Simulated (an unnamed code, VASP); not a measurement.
# Cross-check of Mg2Ge between VASP and the unnamed code

One calculation is typed for both programs; each brings its own data sets. How far apart do they land? The cell is taken from a series of runs on this material, whose earlier steps may have relaxed, scaled, displaced or heated it; both programs get it as it stands.

Calculated with the unnamed code; plane waves, with VASP 6.6.1 beside it; HSE06.

## (1) The structure

The structure is cubic, space group Fm-3m (No. 225). The conventional cell has a = 6.419 Å, b = 6.419 Å, c = 6.419 Å, α = 90.00°, β = 90.00°, γ = 90.00°. Mg has 4 Ge at 2.78 Å nearest. Ge has 8 Mg at 2.78 Å nearest. Farther neighbours are not listed.

Coordinates:

```xyz
3
Lattice="0.0000 3.2094 3.2094 3.2094 0.0000 3.2094 3.2094 3.2094 0.0000" Properties=species:S:1:pos:R:3 pbc="T T T"
Mg    1.6047    1.6047    1.6047
Mg    4.8141    4.8141    4.8141
Ge    0.0000    0.0000    0.0000
```

## (2) VASP: single point, HSE06

With cell and atoms fixed, the geometry can't cause a difference; cores, projectors, grids and the points listed under the comparison can.

Lines of VASP's logs that name or quote its potential files are left out.

The run reads the wave functions of an earlier VASP run, which isn't shown here.

The input, INCAR:

```
SYSTEM = Mg2Ge
PREC = Accurate
ENCUT = 410
EDIFF = 1E-06
NELM = 100
ISMEAR = 0
SIGMA = 0.01
LREAL = .FALSE.
ALGO = Normal
LHFCALC = .TRUE.
AEXX = 0.25
GGA = PE
HFSCREEN = 0.208
LASPH = .TRUE.
NBANDS = 15
PRECFOCK = Fast
LORBIT = 11
LWAVE = .FALSE.
LCHARG = .FALSE.
KPAR = 8
ISIF = 2
```

The input, POSCAR:

```
Mg2Ge
1.0
    0.0000000000      3.2094039368      3.2094039368
    3.2094039368      0.0000000000      3.2094039368
    3.2094039368      3.2094039368      0.0000000000
Mg Ge
2 1
Direct
    0.2500000000      0.2500000000      0.2500000000
    0.7500000000      0.7500000000      0.7500000000
    0.0000000000      0.0000000000      0.0000000000
```

The input, KPOINTS:

```
Automatic mesh
0
Gamma
4 4 4
0 0 0
```

Potentials, in the order of the species: Mg and Ge_d (PBE family, release 64).

Command:

```bash
$ mpirun -np 8 vasp_std
```

Numbers of over 12 decimals in the logs are rounded to 6 here.

Output:

```text
[banner, memory and clock lines left out]
running    8 mpi-ranks, on    1 nodes
 distrk:  each k-point on    1 cores,    8 groups
 distr:  one band on    1 cores,    1 groups

 POSCAR found type information on POSCAR MgGe
 POSCAR found :  2 types and       3 ions
|                                                                             |
|           W    W    AA    RRRRR   N    N  II  N    N   GGGG   !!!           |
|           W    W   A  A   R    R  NN   N  II  NN   N  G    G  !!!           |
|           W    W  A    A  R    R  N N  N  II  N N  N  G       !!!           |
|           W WW W  AAAAAA  RRRRR   N  N N  II  N  N N  G  GGG   !            |
|           WW  WW  A    A  R   R   N   NN  II  N   NN  G    G                |
|           W    W  A    A  R    R  N    N  II  N    N   GGGG   !!!           |
|                                                                             |
|     For optimal performance we recommend to set                             |
|       NCORE = 2 up to number-of-cores-per-socket                            |
|     NCORE specifies how many cores store one orbital (NPAR=cpu/NCORE).      |
|     This setting can greatly improve the performance of VASP for DFT.       |
|     The default, NCORE=1 might be grossly inefficient on modern             |
|     multi-core architectures or massively parallel machines. Do your        |
|     Unfortunately you need to use the default for GW and RPA                |
|     calculations (for HF NCORE is supported but not extensively tested      |
|     yet).                                                                   |
|                                                                             |

 LDA part: xc-table for (Slater+PW92), standard interpolation
 found WAVECAR, reading the header
 POSCAR, INCAR and KPOINTS ok, starting setup
 FFT: planning ... GRIDC
 FFT: planning ... GRID_SOFT
 FFT: planning ... GRID
 reading WAVECAR
 the WAVECAR file was read successfully
 initial charge from wavefunction
 entering main loop
       N       E                     dE             d eps       ncg     rms          rms(c)
DAV:   1    -0.919935551861E+01   -0.91994E+01   -0.59984E-01   296   0.108E+01    0.694E-01
DAV:   2    -0.919598569330E+01    0.33698E-02   -0.22955E-02   318   0.221E+00    0.488E-01
DAV:   3    -0.919490811007E+01    0.10776E-02   -0.39840E-03   310   0.987E-01    0.329E-01
DAV:   4    -0.919482304777E+01    0.85062E-04   -0.31800E-04   317   0.268E-01    0.206E-01
DAV:   5    -0.919478498489E+01    0.38063E-04   -0.21530E-05   296   0.591E-02    0.126E-01
DAV:   6    -0.919476867428E+01    0.16311E-04   -0.59371E-06   261   0.225E-02    0.753E-02
DAV:   7    -0.919476170246E+01    0.69718E-05   -0.19419E-06   282   0.120E-02    0.444E-02
DAV:   8    -0.919475867124E+01    0.30312E-05   -0.39022E-07   162   0.640E-03    0.264E-02
DAV:   9    -0.919475713877E+01    0.15325E-05   -0.16537E-07   141   0.398E-03    0.156E-02
DAV:  10    -0.919475604809E+01    0.10907E-05   -0.54604E-08   141   0.206E-03    0.924E-03
DAV:  11    -0.919475546208E+01    0.58601E-06   -0.20591E-08   141   0.121E-03
   1 F= -.91947555E+01 E0= -.91947555E+01  d E =-.122225E-91
```

Parts of OUTCAR (step 2):

```text
ion  position               nearest neighbor table
   1  0.250  0.250  0.250-   3 2.78   3 2.78   3 2.78   3 2.78   2 3.21   2 3.21   2 3.21   2 3.21
                             2 3.21   2 3.21
   2  0.750  0.750  0.750-   3 2.78   3 2.78   3 2.78   3 2.78   1 3.21   1 3.21   1 3.21   1 3.21
                             1 3.21   1 3.21
   3  0.000  0.000  0.000-   2 2.78   2 2.78   2 2.78   1 2.78   2 2.78   1 2.78   1 2.78   1 2.78

  LATTYP: Found a face centered cubic cell.
 ALAT       =     6.4188078736

 Subroutine GETGRP returns: Found 48 space group operations
 (whereof 48 operations were pure point group operations)

The static configuration has the point symmetry O_h .

 Found      8 irreducible k-points:

   k-points           NKPTS =      8   k-points in BZ     NKDIM =     64   number of bands    NBANDS=     15

   dimension x,y,z NGX =    30 NGY =   30 NGZ =   30
   dimension x,y,z NGXF=    60 NGYF=   60 NGZF=   60

   ENCUT  =  410.0 eV  30.13 Ry    5.49 a.u.   7.49  7.49  7.49*2*pi/ulx,y,z

   NELECT =      18.0000    total number of electrons

 k-points in reciprocal lattice and weights: Automatic mesh
   0.00000000  0.00000000  0.00000000       0.016
   0.25000000  0.00000000  0.00000000       0.125
   0.50000000  0.00000000  0.00000000       0.062
   0.25000000  0.25000000  0.00000000       0.094
   0.50000000  0.25000000  0.00000000       0.375
  -0.25000000  0.25000000  0.00000000       0.188
   0.50000000  0.50000000  0.00000000       0.047
  -0.25000000  0.50000000  0.25000000       0.094

  exchange ACFDT corr.  =         0.00000000  see jH, gK, PRB 81, 115126

 average (electrostatic) potential at core
       1 -34.3600       2 -34.3600       3 -67.6572

 E-fermi :   3.3341

 k-point     1 :       0.0000    0.0000    0.0000
  band No.  band energies     occupation
    ...
      5     -23.5109      2.00000
      6      -7.5496      2.00000
      7       3.1915      2.00000
      8       3.1915      2.00000
      9       3.1915      2.00000
     10       4.8123      0.00000
     11       6.5157      0.00000
     12       6.5157      0.00000
     13       6.5157      0.00000
     14       9.9859      0.00000
    ...

 k-point     2 :       0.2500    0.0000    0.0000
  band No.  band energies     occupation
    ...
      5     -23.5108      2.00000
      6      -6.9972      2.00000
      7      -0.0366      2.00000
      8       2.7090      2.00000
      9       2.7091      2.00000
     10       5.1062      0.00000
     11       6.9850      0.00000
     12       6.9850      0.00000
     13       8.6337      0.00000
     14       9.1206      0.00000
    ...

 k-point     3 :       0.5000    0.0000    0.0000
  band No.  band energies     occupation
    ...
      5     -23.5104      2.00000
      6      -6.1539      2.00000
      7      -2.1341      2.00000
      8       2.3841      2.00000
      9       2.3841      2.00000
     10       4.6886      0.00000
     11       6.4610      0.00000
     12       6.4610      0.00000
     13       8.6550      0.00000
     14      12.0786      0.00000
    ...

  Total       -0.5356510     -0.5356510     -0.5356510     -0.0000000      0.0000000     -0.0000000
  in kB      -12.9804391    -12.9804391    -12.9804391     -0.0000000      0.0000000     -0.0000000
  external PRESSURE =     -12.9804391 kB  Pullay stress =       0.0000000 kB

  energy-cutoff  :      410.00
  volume of cell :       66.12
      direct lattice vectors                 reciprocal lattice vectors
     0.000000000  3.209403937  3.209403937    -0.155792169  0.155792169  0.155792169
     3.209403937  0.000000000  3.209403937     0.155792169 -0.155792169  0.155792169
     3.209403937  3.209403937  0.000000000     0.155792169  0.155792169 -0.155792169

 POSITION                                       TOTAL-FORCE (eV/Angst)
 -----------------------------------------------------------------------------------
      1.60470      1.60470      1.60470         0.000000      0.000000      0.000000
      4.81411      4.81411      4.81411        -0.000000     -0.000000     -0.000000
      0.00000      0.00000      0.00000         0.000000      0.000000      0.000000
 -----------------------------------------------------------------------------------
    total drift:                                0.000001      0.000001      0.000002

  FREE ENERGIE OF THE ION-ELECTRON SYSTEM (eV)
  ---------------------------------------------------
  free  energy   TOTEN  =        -9.1947554621 eV

  energy  without entropy=       -9.1947554621  energy(sigma->0) =       -9.19475546

 total charge
# of ion       s       p       d       tot
------------------------------------------
    1        0.170   0.139   0.024   0.333
    2        0.170   0.139   0.024   0.333
    3        1.090   1.419   9.958  12.466
--------------------------------------------------
tot          1.429   1.697  10.005  13.131

[... 3 further parts left out ...]
```

The k-mesh is coarse for exact exchange; levels may shift by about 0.1 eV on a finer one.

[end of part 1 of 2]

[Lines on the potential files, build, host, timing and source positions are cut from VASP's logs without a mark.]

[Logs are printed without paths, hosts, clocks, repeated set-up lines and the standing remarks that a program may print on its own settings, such as how far it seeks lower states.]

[Hosts, paths, dates, database ids (printed as entryN), source tags and the programs' standing remarks are cut or masked in the printed files.]

[VASP runs that did not converge can be left out without a line of their own.]
